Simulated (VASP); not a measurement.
# K3VS4 (Pnma) in VASP: single point with r2SCAN

Aim: the single point of K3VS4 with r2SCAN.

Program: VASP 6.6.1. These are calculated values, not measurements. Logs are shortened: lines on timing, memory, paths and dates and some standing lists are left out, and cuts for length are marked.

## Step 1: The cell of the first run

Symmetry: Pnma, No. 62, orthorhombic system. The conventional cell has a = 9.143 Å, b = 10.590 Å, c = 9.107 Å, α = 90.00°, β = 90.00°, γ = 90.00°. Within 2.8 Å of V (site symmetry m) lie 4 S at 2.14 to 2.16 Å. Within 4.1 Å of K (site symmetry m) lie 7 S at 3.12 to 3.76 Å and 2 K at 3.72 Å and 2 V at 3.96 to 3.98 Å. K (site symmetry 1) has 7 S at 3.17 to 3.42 Å and 3 V at 3.72 to 4.02 Å and 2 K at 3.72 to 4.02 Å within 4.2 Å. Within 2.8 Å of S (site symmetry 1) lie 1 V at 2.14 Å. S (site symmetry m) has 1 V at 2.15 Å within 2.8 Å. S (site symmetry m) has 1 V at 2.16 Å within 2.9 Å.

## Step 2: Single point, r2SCAN

Contents of POSCAR:

```
K3VS4
1.0
    9.1430000000      0.0000000000      0.0000000000
    0.0000000000     10.5900000000      0.0000000000
    0.0000000000      0.0000000000      9.1070000000
V K S
4 12 16
Direct
    0.7834995242      0.7500000000      0.0154058287
    0.7165004758      0.2500000000      0.5154058287
    0.2834995242      0.7500000000      0.4845941713
    0.2165004758      0.2500000000      0.9845941713
    0.8602543356      0.7500000000      0.5877396551
    0.6397456644      0.2500000000      0.0877396551
    0.3602543356      0.7500000000      0.9122603449
    0.1397456644      0.2500000000      0.4122603449
    0.0513480466      0.5448682073      0.2082895982
    0.4486519534      0.4551317927      0.7082895982
    0.5513480466      0.9551317927      0.2917104018
    0.9486519534      0.0448682073      0.7917104018
    0.9486519534      0.4551317927      0.7917104018
    0.5513480466      0.5448682073      0.2917104018
    0.4486519534      0.0448682073      0.7082895982
    0.0513480466      0.9551317927      0.2082895982
    0.3303375976      0.4173218008      0.0517413771
    0.1696624024      0.5826781992      0.5517413771
    0.8303375976      0.0826781992      0.4482586229
    0.6696624024      0.9173218008      0.9482586229
    0.6696624024      0.5826781992      0.9482586229
    0.8303375976      0.4173218008      0.4482586229
    0.1696624024      0.9173218008      0.5517413771
    0.3303375976      0.0826781992      0.0517413771
    0.8010773370      0.7500000000      0.2503833644
    0.6989226630      0.2500000000      0.7503833644
    0.3010773370      0.7500000000      0.2496166356
    0.1989226630      0.2500000000      0.7496166356
    0.0005687756      0.7500000000      0.9225886452
    0.4994312244      0.2500000000      0.4225886452
    0.5005687756      0.7500000000      0.5774113548
   -0.0005687756      0.2500000000      0.0774113548
```

Contents of INCAR.step1:

```
ALGO     = Normal         # electronic algorithm
EDIFF    = 1E-4           # SCF threshold, eV
ENCUT    = 520            # plane-wave cutoff, eV
GGA      = PE             # functional
ISMEAR   = 0              # smearing method
KPAR     = 2            
LASPH    = True           # aspherical terms in the spheres
LCHARG   = False          # write CHGCAR
LREAL    = Auto         
LWAVE    = True           # write WAVECAR
NBANDS   = 150            # bands
NCORE    = 2            
NELM     = 80             # most SCF steps
PREC     = Accurate       # precision mode
SIGMA    = 0.01           # smearing width, eV
```

Contents of INCAR.step2:

```
ALGO     = Normal         # electronic algorithm
EDIFF    = 1E-6           # SCF threshold, eV
ENCUT    = 520            # plane-wave cutoff, eV
ISIF     = 2              # what is computed and relaxed
ISMEAR   = 0              # smearing method
ISTART   = 1            
KPAR     = 2            
LASPH    = True           # aspherical terms in the spheres
LCHARG   = False          # write CHGCAR
LMIXTAU  = True         
LREAL    = Auto         
LWAVE    = False          # write WAVECAR
METAGGA  = R2SCAN         # meta-GGA
NBANDS   = 150            # bands
NCORE    = 2            
NELM     = 80             # most SCF steps
PREC     = Accurate       # precision mode
SIGMA    = 0.01           # smearing width, eV
```

Contents of KPOINTS:

```
k-points
0
Gamma
  2 2 2
```

Potentials or basis: VASP PAW PBE potentials, release 64 (V_sv, K_sv, S).

Run with:

```bash
cat potpaw_PBE.64/V_sv/POTCAR potpaw_PBE.64/K_sv/POTCAR potpaw_PBE.64/S/POTCAR > POTCAR
cp INCAR.step1 INCAR
mpirun -np 4 vasp_std > vasp.out
cp INCAR.step2 INCAR
mpirun -np 4 vasp_std > vasp.out
```

OUTCAR:

```text
EDIFF = 1E-6
   ENCUT = 520
   ISIF = 2
   ISMEAR = 0
   ISTART = 1
   LASPH = True
   LREAL = Auto
   METAGGA = R2SCAN
   NELM = 80
   PREC = Accurate

 ion  position               nearest neighbor table
   1  0.783  0.750  0.015-  20 2.14  21 2.14  25 2.15  29 2.16
   2  0.717  0.250  0.515-  19 2.14  22 2.14  26 2.15  30 2.16
   3  0.283  0.750  0.485-  18 2.14  23 2.14  27 2.15  31 2.16
   4  0.217  0.250  0.985-  17 2.14  24 2.14  28 2.15  32 2.16
   5  0.860  0.750  0.588-  25 3.12  31 3.29  12 3.72  13 3.72
   6  0.640  0.250  0.088-  26 3.12  32 3.29  11 3.72  14 3.72
   7  0.360  0.750  0.912-  27 3.12  29 3.29  10 3.72  15 3.72
   8  0.140  0.250  0.412-  28 3.12  30 3.29   9 3.72  16 3.72
   9  0.051  0.545  0.208-  27 3.17  25 3.18  17 3.22  22 3.27   8 3.72
  10  0.449  0.455  0.708-  28 3.17  26 3.18  18 3.22  21 3.27   7 3.72
  11  0.551  0.955  0.292-  25 3.17  27 3.18  19 3.22  24 3.27   6 3.72
  12  0.949  0.045  0.792-  26 3.17  28 3.18  20 3.22  23 3.27   5 3.72
  13  0.949  0.455  0.792-  26 3.17  28 3.18  21 3.22  18 3.27   5 3.72
  14  0.551  0.545  0.292-  25 3.17  27 3.18  22 3.22  17 3.27   6 3.72
  15  0.449  0.045  0.708-  28 3.17  26 3.18  23 3.22  20 3.27   7 3.72
  16  0.051  0.955  0.208-  27 3.17  25 3.18  24 3.22  19 3.27   8 3.72
  17  0.330  0.417  0.052-   4 2.14   9 3.22  14 3.27
  18  0.170  0.583  0.552-   3 2.14  10 3.22  13 3.27
  19  0.830  0.083  0.448-   2 2.14  11 3.22  16 3.27
  20  0.670  0.917  0.948-   1 2.14  12 3.22  15 3.27
  21  0.670  0.583  0.948-   1 2.14  13 3.22  10 3.27
  22  0.830  0.417  0.448-   2 2.14  14 3.22   9 3.27
  23  0.170  0.917  0.552-   3 2.14  15 3.22  12 3.27
  24  0.330  0.083  0.052-   4 2.14  16 3.22  11 3.27
  25  0.801  0.750  0.250-   1 2.15   5 3.12  11 3.17  14 3.17   9 3.18  16 3.18
  26  0.699  0.250  0.750-   2 2.15   6 3.12  12 3.17  13 3.17  10 3.18  15 3.18
  27  0.301  0.750  0.250-   3 2.15   7 3.12   9 3.17  16 3.17  14 3.18  11 3.18
  28  0.199  0.250  0.750-   4 2.15   8 3.12  10 3.17  15 3.17  13 3.18  12 3.18
  29  0.001  0.750  0.923-   1 2.16   7 3.29
  30  0.499  0.250  0.423-   2 2.16   8 3.29
  31  0.501  0.750  0.577-   3 2.16   5 3.29
  32  0.999  0.250  0.077-   4 2.16   6 3.29

  LATTYP: Found a simple orthorhombic cell.
 ALAT       =     9.1070000000
 B/A-ratio  =     1.0039530032
 C/A-ratio  =     1.1628417701

  Lattice vectors:

 A1 = (   0.0000000000,   0.0000000000,   9.1070000000)
 A2 = (   9.1430000000,   0.0000000000,   0.0000000000)
 A3 = (   0.0000000000,  10.5900000000,   0.0000000000)

Analysis of symmetry for initial positions (statically):
=====================================================================
 Subroutine PRICEL returns:
 Original cell was already a primitive cell.

 Routine SETGRP: Setting up the symmetry group for a
 simple orthorhombic supercell.

 Subroutine GETGRP returns: Found  8 space group operations
 (whereof  2 operations were pure point group operations)
 out of a pool of  8 trial point group operations.

The static configuration has the point symmetry S_2 .
 The point group associated with its full space group is D_2h.

Analysis of symmetry for dynamics (positions and initial velocities):
=====================================================================
 Subroutine PRICEL returns:
 Original cell was already a primitive cell.

 Routine SETGRP: Setting up the symmetry group for a
 simple orthorhombic supercell.

 Subroutine GETGRP returns: Found  8 space group operations
 (whereof  2 operations were pure point group operations)
 out of a pool of  8 trial point group operations.

The dynamic configuration has the point symmetry S_2 .
 The point group associated with its full space group is D_2h.

 Subroutine INISYM returns: Found  8 space group operations
 (whereof  2 operations are pure point group operations),
 and found     1 'primitive' translations

----------------------------------------------------------------------------------------

                                     Primitive cell

  volume of cell :     881.7795

  direct lattice vectors                    reciprocal lattice vectors
[... 75 lines left out ...]

----------------------------------------------------------------------------------------

 KPOINTS: k-points

Automatic generation of k-mesh.
 Grid dimensions read from file:
 generate k-points for:    2    2    2

 Generating k-lattice:

  Cartesian coordinates                     Fractional coordinates (reciprocal lattice)
     0.054686646  0.000000000  0.000000000     0.500000000  0.000000000  0.000000000
     0.000000000  0.047214353  0.000000000     0.000000000  0.500000000  0.000000000
     0.000000000  0.000000000  0.054902822     0.000000000  0.000000000  0.500000000

  Length of vectors
     0.054686646  0.047214353  0.054902822

  Shift w.r.t. Gamma in fractional coordinates (k-lattice)
     0.000000000  0.000000000  0.000000000

 Subroutine IBZKPT returns following result:
 ===========================================

 Found      8 irreducible k-points:

 Following reciprocal coordinates:
            Coordinates               Weight
  0.000000  0.000000  0.000000      1.000000
  0.500000  0.000000  0.000000      1.000000
  0.000000  0.500000  0.000000      1.000000
  0.500000  0.500000  0.000000      1.000000
  0.000000  0.000000  0.500000      1.000000
  0.500000  0.000000  0.500000      1.000000
  0.000000  0.500000  0.500000      1.000000
  0.500000  0.500000  0.500000      1.000000
   k-points           NKPTS =      8   k-points in BZ     NKDIM =      8   number of bands    NBANDS=    150
   number of dos      NEDOS =    301   number of ions     NIONS =     32
   total plane-waves  NPLWV = 392000
   dimension x,y,z NGX =    70 NGY =   80 NGZ =   70
   dimension x,y,z NGXF=   140 NGYF=  160 NGZF=  140
   ions per type =               4  12  16
   NGX,Y,Z   is equivalent  to a cutoff of  12.73, 12.56, 12.78 a.u.
   NGXF,Y,Z  is equivalent  to a cutoff of  25.46, 25.12, 25.56 a.u.
 SYSTEM =  unknown system
   PREC   = accura    normal or accurate (medium, high low for compatibility)
   ISTART =      1    job   : 0-new  1-cont  2-samecut
   ICHARG =      0    charge: 1-file 2-atom 10-const
   ISPIN  =      1    spin polarized calculation?
   LNONCOLLINEAR =      F non collinear calculations
   LSORBIT =      F    spin-orbit coupling
   LASPH  =      T    aspherical Exc in radial PAW
   ENCUT  =  520.0 eV  38.22 Ry    6.18 a.u.  17.00 19.69 16.93*2*pi/ulx,y,z
   NELM   =     80;   NELMIN=  2; NELMDL=  0     # of ELM steps
   EDIFF  = 0.1E-05   stopping-criterion for ELM
   LREAL  =      T    real-space projection
   EDIFFG = 0.1E-04   stopping-criterion for IOM
   NSW    =      0    number of steps for IOM
   IBRION =     -1    ionic relax: 0-MD 1-quasi-New 2-CG
   NFREE  =      0    steps in history (QN), initial steepest desc. (CG)
   ISIF   =      2    stress and relaxation
   ISYM   =      2    0-nonsym 1-usesym 2-fastsym
   POTIM  = 0.5000    time-step for ionic-motion
   TEBEG  =    0.0;   TEEND  =   0.0 temperature during run
   PSTRESS=    0.0 pullay stress
   NELECT =     256.0000    total number of electrons
   NUPDOWN=      -1.0000    fix difference up-down
   EMIN   =  10.00;   EMAX   =-10.00  energy-range for DOS
   EFERMI =   0.00;   METHOD = LEGACY
   ISMEAR =     0;   SIGMA  =   0.01  broadening in eV -4-tet -1-fermi 0-gaus
   EFERMI_NEDOS =   21; number of points for ismear=-14 and -15
   IALGO  =     38    algorithm
   IMIX   =      4    mixing-type and parameters
     AMIX     =   0.40;   BMIX     =  1.00
     AMIX_MAG =   1.60;   BMIX_MAG =  1.00
  volume/ion in A,a.u.               =      27.56       185.95
  Fermi-wavevector in a.u.,A,eV,Ry     =   1.084014  2.048489 15.988015  1.175086
  Thomas-Fermi vector in A             =   2.220094
   LORBIT       =      0    0 simple, 1 ext, 2 COOP (PROOUT), +10 PAW based schemes
   METAGGA = R2SCAN    functional components
   LHFCALC =     F    Hartree Fock is set to
   AEXX    =    0.0000 exact exchange contribution
   IVDW    =     0    specifies the selected vdW correction
   LEPSILON=     F    determine dielectric tensor
   LRPA    =     F    only Hartree local field effects (RPA)
 non-spin polarized calculation
 Gauss-broadening in eV      SIGMA  =   0.01
  energy-cutoff  :      520.00
  volume of cell :      881.78
 maximum number of plane-waves:     23774
 NGX is ok and might be reduce to    70
   NGX = 33   NGY = 39   NGZ = 33

 number of electron     256.0000023 magnetization

 Free energy of the ion-electron system (eV)
  ---------------------------------------------------
  ext. energy  EPLUGINS =         0.00000000
  ---------------------------------------------------
  free energy    TOTEN  =      -301.28149465 eV

  energy without entropy =     -301.28149465  energy(sigma->0) =     -301.28149465

 E-fermi :   0.7183     XC(G=0):  -8.6368

 val. band max:        0.6650450112   @ k =   0.0000   0.0000   0.0000
 cond. band min:       2.5449409391   @ k =   0.0000   0.0000   0.0000
 fundamental gap:      1.8798959279
 Fermi energy:         0.7183179438

 k-point     1 :       0.0000    0.0000    0.0000
  band No.  band energies     occupation
      1     -65.9254      2.00000
      2     -65.9254      2.00000
      3     -65.9254      2.00000
      4     -65.9254      2.00000
      5     -38.6674      2.00000
      6     -38.6674      2.00000
[... 1133 lines left out ...]
    139       3.4190      0.00000
    140       3.4190      0.00000
 [bands above 140 left out]

------------------------ aborting loop because EDIFF is reached ----------------------------------------

  FORCE on cell =-STRESS in cart. coord.  units (eV):
  Direction    XX          YY          ZZ          XY          YZ          ZX
  --------------------------------------------------------------------------------------
  -------------------------------------------------------------------------------------
  Total        0.5625749      0.6685574      1.3751499      0.0000000      0.0000000      0.0000000
  in kB        1.0221884      1.2147566      2.4986223      0.0000000      0.0000000      0.0000000
  external PRESSURE =       1.5785224 kB  Pullay stress =       0.0000000 kB

 VOLUME and BASIS-vectors are now :
 -----------------------------------------------------------------------------
  energy-cutoff  :      520.00
  volume of cell :      881.78
      direct lattice vectors                 reciprocal lattice vectors
     9.143000000  0.000000000  0.000000000     0.109373291  0.000000000  0.000000000
     0.000000000 10.590000000  0.000000000     0.000000000  0.094428706  0.000000000
     0.000000000  0.000000000  9.107000000     0.000000000  0.000000000  0.109805644

 POSITION                                       TOTAL-FORCE (eV/Angst)
 -----------------------------------------------------------------------------------
      7.16354      7.94250      0.14030        -0.000685      0.000000      0.016490
      6.55096      2.64750      4.69380         0.000685      0.000000      0.016490
      2.59204      7.94250      4.41320        -0.000685      0.000000     -0.016490
      1.97946      2.64750      8.96670         0.000685      0.000000     -0.016490
      7.86531      7.94250      5.35255        -0.012809      0.000000     -0.000182
      5.84919      2.64750      0.79905         0.012809      0.000000     -0.000182
[... 24 lines left out ...]
      4.57670      7.94250      5.25849         0.003246      0.000000      0.001262
      9.13780      2.64750      0.70499        -0.003246      0.000000      0.001262
 -----------------------------------------------------------------------------------
    total drift:                                0.000000     -0.000000     -0.000000

  FREE ENERGIE OF THE ION-ELECTRON SYSTEM (eV)
  ---------------------------------------------------
  free  energy   TOTEN  =      -301.2814946545 eV

  energy  without entropy=     -301.2814946545  energy(sigma->0) =     -301.28149465
```

Run time: 13 min. Hardware: 4 MPI ranks of Intel Xeon 6975P-C (Granite Rapids), shared host; peak memory 0.72 GiB.

Results:

```yaml
Free_energy: -301.2815 eV
Pressure: 0.2 GPa
Largest_force: 0.017 eV/Å
Band_gap_on_the_k_mesh: 1.88 eV, direct
```

Forces on the atoms (eV/Å):
```
V   -0.001  0.000  0.016
V    0.001  0.000  0.016
V   -0.001  0.000 -0.016
V    0.001  0.000 -0.016
K   -0.013  0.000  0.000
K    0.013  0.000  0.000
K   -0.013  0.000  0.000
K    0.013  0.000  0.000
K    0.004 -0.010  0.005
K   -0.004  0.010  0.005
K    0.004  0.010 -0.005
K   -0.004 -0.010 -0.005
K   -0.004  0.010 -0.005
K    0.004 -0.010 -0.005
K   -0.004 -0.010  0.005
K    0.004  0.010  0.005
S    0.004  0.005 -0.002
S   -0.004 -0.005 -0.002
S    0.004 -0.005  0.002
S   -0.004  0.005  0.002
S   -0.004 -0.005  0.002
S    0.004  0.005  0.002
S   -0.004  0.005 -0.002
S    0.004 -0.005 -0.002
S   -0.002  0.000  0.004
S    0.002  0.000  0.004
S   -0.002  0.000 -0.004
S    0.002  0.000 -0.004
S    0.003  0.000 -0.001
S   -0.003  0.000 -0.001
S    0.003  0.000  0.001
S   -0.003  0.000  0.001
```

Levels at points of the mesh, in eV from the valence-band top:
| k point | band 124 | band 125 | band 126 | band 127 | band 128 | band 129 | band 130 | band 131 | band 132 | band 133 |
| --- | --- | --- | --- | --- | --- | --- | --- | --- | --- | --- |
| (0.00, 0.00, 0.00) | -0.27 | -0.26 | -0.24 | -0.22 | 0.00 | 1.88 | 2.05 | 2.11 | 2.13 | 2.21 |
| (0.50, 0.00, 0.00) | -0.28 | -0.27 | -0.27 | -0.22 | -0.22 | 2.05 | 2.05 | 2.11 | 2.11 | 2.20 |
| (0.00, 0.50, 0.00) | -0.36 | -0.23 | -0.23 | -0.21 | -0.21 | 1.98 | 1.98 | 2.09 | 2.09 | 2.26 |
| (0.50, 0.50, 0.00) | -0.35 | -0.25 | -0.25 | -0.25 | -0.25 | 2.13 | 2.13 | 2.13 | 2.13 | 2.21 |
| (0.00, 0.00, 0.50) | -0.29 | -0.20 | -0.20 | -0.12 | -0.12 | 2.04 | 2.04 | 2.14 | 2.14 | 2.22 |
| (0.50, 0.00, 0.50) | -0.33 | -0.30 | -0.30 | -0.12 | -0.12 | 2.13 | 2.13 | 2.15 | 2.15 | 2.17 |
| (0.00, 0.50, 0.50) | -0.30 | -0.28 | -0.28 | -0.10 | -0.10 | 2.00 | 2.00 | 2.17 | 2.17 | 2.25 |
| (0.50, 0.50, 0.50) | -0.38 | -0.23 | -0.23 | -0.23 | -0.23 | 2.07 | 2.07 | 2.07 | 2.07 | 2.27 |

Caveat: the PAW data sets were made with another functional, which shifts forces and pressure a little. r2SCAN opens gaps a little over a GGA but as a rule still falls short of measured ones.
